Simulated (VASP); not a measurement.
**K2Sb2Au3 (a cell with a defect): single point with PBE**

The system is K2Sb2Au3 (a cell with a defect).

```
K Au Sb
1.0
     6.28686    0.00000    0.00000
    -3.14343    5.44458    0.00000
    -3.14343    1.81486    7.27618
K Au Sb
2 3 2
Direct
  0.18572 0.25445 0.65391
  0.08533 0.94402 0.22480
  0.48357 0.94544 0.03126
  0.98638 0.54194 0.97719
  0.54109 0.53317 0.99892
  0.26059 0.75521 0.72891
  0.75532 0.23820 0.25905
```

- Program: VASP 6.6.1
- Task: single point
- Functional: PBE
- Potentials or basis: VASP PAW PBE potentials, release 64 (K_sv, Au, Sb)
- Cutoff: 520 eV
- k mesh: 3 × 3 × 2
- Occupations: fermi-dirac, width 0.05 eV
- Spin: no spin polarisation

* Pressure: 2.3 GPa
* Largest force: 0.036 eV/Å
* Band gap on the k mesh: none (metal or under the smearing width)

Forces on the atoms (eV/Å):
```
K    0.001 -0.001  0.000
K   -0.001 -0.003 -0.001
Au   0.002  0.002  0.006
Au  -0.002  0.001  0.001
Au   0.011 -0.004  0.004
Sb   0.000  0.003  0.024
Sb  -0.011  0.001 -0.034
```

Stress tensor (GPa, compression positive):
```
 2.16 -1.38  0.92
-1.38  3.33  0.52
 0.92  0.52  1.32
```

Levels at points of the mesh, in eV from the Fermi level:
```csv
k point,band 28,band 29,band 30,band 31,band 32,band 33
"(0.00, 0.00, 0.00)",-0.82,-0.67,-0.21,-0.01,1.42,1.97
"(0.00, 0.00, 0.50)",-0.91,-0.84,-0.20,0.02,1.73,2.40
```

Run time: 98 s on 1 thread of AMD EPYC 9R45 (Zen 5) (shared host), peak memory 0.37 GiB.

Caveat: the k mesh is coarse (spacing up to 0.43 Å⁻¹), so the values aren't converged. Spin-orbit coupling is left out, which matters for the levels of Au, Sb.
